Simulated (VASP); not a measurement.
# MgAu (Pm-3m) in VASP: further runs

The runs below take MgAu through single point, with RPBE.

Program: VASP 6.6.1. These are calculated values, not measurements. Logs are shortened: lines on timing, memory, paths and dates and some standing lists are left out, and cuts for length are marked.

**1. The structure**

The structure is cubic, space group Pm-3m (No. 221). Conventional cell: a = 3.259 Å, b = 3.259 Å, c = 3.259 Å, α = 90.00°, β = 90.00°, γ = 90.00°. Mg (site symmetry m-3m) has 8 Au at 2.82 Å as nearest neighbours. Around Au (site symmetry m-3m) lie 8 Mg at 2.82 Å.

**2. Single point, RPBE**

INCAR reads:

```
  PREC = Accurate
  ENCUT = 520
  EDIFF = 1E-6
  ISMEAR = -1
  SIGMA = 0.01
  LREAL = F
  LASPH = T
  NELM = 60
  ALGO = Normal
  ISIF = 2
  LWAVE = F
  LCHARG = F
  GGA = RP
  NBANDS = 14
```

KPOINTS reads:

```
regular mesh
0
Gamma
  2 2 2
```

POSCAR reads:

```
MgAu
1.0
    3.2590000000      0.0000000000      0.0000000000
    0.0000000000      3.2590000000      0.0000000000
    0.0000000000      0.0000000000      3.2590000000
Mg Au
1 1
Direct
    0.5000000000      0.5000000000      0.5000000000
    0.0000000000      0.0000000000      0.0000000000
```

Potentials or basis: VASP PAW PBE potentials, release 64 (Mg, Au).

Started as:

```console
> cat potpaw_PBE.64/Mg/POTCAR potpaw_PBE.64/Au/POTCAR > POTCAR
> mpirun -np 1 vasp_std > vasp.out
```

OUTCAR:

```text
PREC = Accurate
   ENCUT = 520
   EDIFF = 1E-6
   ISMEAR = -1
   LREAL = F
   LASPH = T
   NELM = 60
   ISIF = 2
   GGA = RP

 ion  position               nearest neighbor table
   1  0.500  0.500  0.500-   2 2.82   2 2.82   2 2.82   2 2.82   2 2.82   2 2.82   2 2.82   2 2.82

   2  0.000  0.000  0.000-   1 2.82   1 2.82   1 2.82   1 2.82   1 2.82   1 2.82   1 2.82   1 2.82

  LATTYP: Found a simple cubic cell.
 ALAT       =     3.2590000000

  Lattice vectors:

 A1 = (   3.2590000000,   0.0000000000,   0.0000000000)
 A2 = (   0.0000000000,   3.2590000000,   0.0000000000)
 A3 = (   0.0000000000,   0.0000000000,   3.2590000000)

Analysis of symmetry for initial positions (statically):
=====================================================================
 Subroutine PRICEL returns:
 Original cell was already a primitive cell.

 Routine SETGRP: Setting up the symmetry group for a
 simple cubic supercell.

 Subroutine GETGRP returns: Found 48 space group operations
 (whereof 48 operations were pure point group operations)
 out of a pool of 48 trial point group operations.

The static configuration has the point symmetry O_h .

Analysis of symmetry for dynamics (positions and initial velocities):
=====================================================================
 Subroutine PRICEL returns:
 Original cell was already a primitive cell.

 Routine SETGRP: Setting up the symmetry group for a
 simple cubic supercell.

 Subroutine GETGRP returns: Found 48 space group operations
 (whereof 48 operations were pure point group operations)
 out of a pool of 48 trial point group operations.

The dynamic configuration has the point symmetry O_h .

 Subroutine INISYM returns: Found 48 space group operations
 (whereof 48 operations are pure point group operations),
 and found     1 'primitive' translations

----------------------------------------------------------------------------------------

                                     Primitive cell

  volume of cell :      34.6141

  direct lattice vectors                    reciprocal lattice vectors
     3.259000000  0.000000000  0.000000000     0.306842590  0.000000000  0.000000000
     0.000000000  3.259000000  0.000000000     0.000000000  0.306842590  0.000000000
     0.000000000  0.000000000  3.259000000     0.000000000  0.000000000  0.306842590

  length of vectors
     3.259000000  3.259000000  3.259000000     0.306842590  0.306842590  0.306842590

  position of ions in fractional coordinates (direct lattice)
     0.500000000  0.500000000  0.500000000
     0.000000000  0.000000000  0.000000000

  ion indices of the primitive-cell ions
   primitive index   ion index
                 1           1
                 2           2

----------------------------------------------------------------------------------------

 KPOINTS: regular mesh

Automatic generation of k-mesh.
 Grid dimensions read from file:
 generate k-points for:    2    2    2

 Generating k-lattice:

  Cartesian coordinates                     Fractional coordinates (reciprocal lattice)
     0.153421295  0.000000000  0.000000000     0.500000000  0.000000000  0.000000000
     0.000000000  0.153421295  0.000000000     0.000000000  0.500000000  0.000000000
     0.000000000  0.000000000  0.153421295     0.000000000  0.000000000  0.500000000

  Length of vectors
     0.153421295  0.153421295  0.153421295

  Shift w.r.t. Gamma in fractional coordinates (k-lattice)
     0.000000000  0.000000000  0.000000000

 Subroutine IBZKPT returns following result:
 ===========================================

 Found      4 irreducible k-points:

 Following reciprocal coordinates:
            Coordinates               Weight
  0.000000  0.000000  0.000000      1.000000
  0.500000  0.000000  0.000000      3.000000
  0.500000  0.500000  0.000000      3.000000
  0.500000  0.500000  0.500000      1.000000
   k-points           NKPTS =      4   k-points in BZ     NKDIM =      4   number of bands    NBANDS=     14
   number of dos      NEDOS =    301   number of ions     NIONS =      2
   total plane-waves  NPLWV =  13824
   dimension x,y,z NGX =    24 NGY =   24 NGZ =   24
   dimension x,y,z NGXF=    48 NGYF=   48 NGZF=   48
   ions per type =               1   1
   NGX,Y,Z   is equivalent  to a cutoff of  12.24, 12.24, 12.24 a.u.
   NGXF,Y,Z  is equivalent  to a cutoff of  24.49, 24.49, 24.49 a.u.
 SYSTEM =  unknown system
   PREC   = accura    normal or accurate (medium, high low for compatibility)
   ISTART =      0    job   : 0-new  1-cont  2-samecut
   ICHARG =      2    charge: 1-file 2-atom 10-const
   ISPIN  =      1    spin polarized calculation?
   LNONCOLLINEAR =      F non collinear calculations
   LSORBIT =      F    spin-orbit coupling
   LASPH  =      T    aspherical Exc in radial PAW
   ENCUT  =  520.0 eV  38.22 Ry    6.18 a.u.   6.06  6.06  6.06*2*pi/ulx,y,z
   NELM   =     60;   NELMIN=  2; NELMDL= -5     # of ELM steps
   EDIFF  = 0.1E-05   stopping-criterion for ELM
   LREAL  =      F    real-space projection
   EDIFFG = 0.1E-04   stopping-criterion for IOM
   NSW    =      0    number of steps for IOM
   IBRION =     -1    ionic relax: 0-MD 1-quasi-New 2-CG
   NFREE  =      0    steps in history (QN), initial steepest desc. (CG)
   ISIF   =      2    stress and relaxation
   ISYM   =      2    0-nonsym 1-usesym 2-fastsym
   POTIM  = 0.5000    time-step for ionic-motion
   TEBEG  =    0.0;   TEEND  =   0.0 temperature during run
   PSTRESS=    0.0 pullay stress
   NELECT =      13.0000    total number of electrons
   NUPDOWN=      -1.0000    fix difference up-down
   EMIN   =  10.00;   EMAX   =-10.00  energy-range for DOS
   EFERMI =   0.00;   METHOD = LEGACY
   ISMEAR =    -1;   SIGMA  =   0.01  broadening in eV -4-tet -1-fermi 0-gaus
   EFERMI_NEDOS =   21; number of points for ismear=-14 and -15
   IALGO  =     38    algorithm
   IMIX   =      4    mixing-type and parameters
     AMIX     =   0.40;   BMIX     =  1.00
     AMIX_MAG =   1.60;   BMIX_MAG =  1.00
  volume/ion in A,a.u.               =      17.31       116.79
  Fermi-wavevector in a.u.,A,eV,Ry     =   1.181150  2.232049 18.981685  1.395114
  Thomas-Fermi vector in A             =   2.317429
   LORBIT       =      0    0 simple, 1 ext, 2 COOP (PROOUT), +10 PAW based schemes
   GGA     = RP    functional components
   LHFCALC =     F    Hartree Fock is set to
   AEXX    =    0.0000 exact exchange contribution
   IVDW    =     0    specifies the selected vdW correction
   LEPSILON=     F    determine dielectric tensor
   LRPA    =     F    only Hartree local field effects (RPA)
 non-spin polarized calculation
  energy-cutoff  :      520.00
  volume of cell :       34.61
 maximum number of plane-waves:       952
   NGX = 13   NGY = 13   NGZ = 13

 number of electron      12.9999996 magnetization

 Free energy of the ion-electron system (eV)
  ---------------------------------------------------
  ext. energy  EPLUGINS =         0.00000000
  ---------------------------------------------------
  free energy    TOTEN  =        -4.04235153 eV

  energy without entropy =       -4.03559311  energy(sigma->0) =       -4.03897232

 E-fermi :   5.6776     XC(G=0): -10.9199

 val. band max:        5.6615489376   @ k =   0.5000   0.5000   0.0000
 cond. band min:       6.3118069506   @ k =   0.5000   0.5000   0.0000
 fundamental gap:      0.6502580130
 Fermi energy:         5.6776433167

 k-point     1 :       0.0000    0.0000    0.0000
  band No.  band energies     occupation
      1      -2.1579      2.00000
      2       1.0020      2.00000
      3       1.0020      2.00000
      4       2.7555      2.00000
      5       2.7555      2.00000
      6       2.7555      2.00000
      7      12.4605      0.00000
      8      12.4605      0.00000
      9      12.4605      0.00000
     10      15.8805      0.00000
     11      15.8805      0.00000
     12      17.3335      0.00000
     13      24.3756      0.00000
     14      24.3756      0.00000

 k-point     2 :       0.5000    0.0000    0.0000
  band No.  band energies     occupation
      1       0.0372      2.00000
      2       1.2795      2.00000
      3       2.0725      2.00000
      4       2.0725      2.00000
      5       2.7552      2.00000
      6       2.8417      2.00000
      7       4.2777      2.00000
      8      14.4712      0.00000
      9      15.5572      0.00000
     10      15.5572      0.00000
     11      18.8929      0.00000
     12      18.8929      0.00000
     13      18.9301      0.00000
     14      18.9596      0.00000

 k-point     3 :       0.5000    0.5000    0.0000
  band No.  band energies     occupation
      1       0.4904      2.00000
      2       1.1694      2.00000
      3       2.1778      2.00000
      4       2.1778      2.00000
      5       3.4647      2.00000
      6       5.6615      1.66667
      7       5.6615      1.66667
      8       6.3118      0.00000
      9      11.0143      0.00000
     10      18.6782      0.00000
     11      19.2324      0.00000
     12      19.2324      0.00000
     13      21.0846      0.00000
     14      21.7394      0.00000

 k-point     4 :       0.5000    0.5000    0.5000
  band No.  band energies     occupation
      1       0.9338      2.00000
      2       0.9338      2.00000
      3       0.9338      2.00000
      4       3.5056      2.00000
      5       3.5056      2.00000
      6       8.9457      0.00000
      7       8.9457      0.00000
      8       8.9457      0.00000
      9       9.5008      0.00000
     10      12.0593      0.00000
     11      13.0548      0.00000
     12      13.0548      0.00000
     13      13.0548      0.00000
     14      31.2636      0.00000

------------------------ aborting loop because EDIFF is reached ----------------------------------------

  FORCE on cell =-STRESS in cart. coord.  units (eV):
  Direction    XX          YY          ZZ          XY          YZ          ZX
  --------------------------------------------------------------------------------------
  -------------------------------------------------------------------------------------
  Total        1.8868764      1.8868764      1.8868764      0.0000000      0.0000000      0.0000000
  in kB       87.3375394     87.3375394     87.3375394      0.0000000      0.0000000      0.0000000
  external PRESSURE =      87.3375394 kB  Pullay stress =       0.0000000 kB

 VOLUME and BASIS-vectors are now :
 -----------------------------------------------------------------------------
  energy-cutoff  :      520.00
  volume of cell :       34.61
      direct lattice vectors                 reciprocal lattice vectors
     3.259000000  0.000000000  0.000000000     0.306842590  0.000000000  0.000000000
     0.000000000  3.259000000  0.000000000     0.000000000  0.306842590  0.000000000
     0.000000000  0.000000000  3.259000000     0.000000000  0.000000000  0.306842590

 POSITION                                       TOTAL-FORCE (eV/Angst)
 -----------------------------------------------------------------------------------
      1.62950      1.62950      1.62950         0.000000      0.000000      0.000000
      0.00000      0.00000      0.00000         0.000000      0.000000      0.000000
 -----------------------------------------------------------------------------------
    total drift:                                0.000000      0.000000      0.000000

  FREE ENERGIE OF THE ION-ELECTRON SYSTEM (eV)
  ---------------------------------------------------
  free  energy   TOTEN  =        -4.0423515312 eV

  energy  without entropy=       -4.0355931131  energy(sigma->0) =       -4.03897232
```

Run time: 5.9 s. Hardware: 1 thread of Intel Xeon Platinum 8259CL at 2.50GHz (Skylake/Cascade Lake), shared host; peak memory 0.13 GiB.

Results:

- Free energy: -4.0424 eV
- Pressure: 8.7 GPa
- Band gap on the k mesh: none (metal or under the smearing width)

Caveat: the k mesh is coarse (spacing up to 0.96 Å⁻¹), so the values aren't converged; the PAW data sets were made with another functional, which shifts forces and pressure a little.

(Part 1 of 2 ends here.)
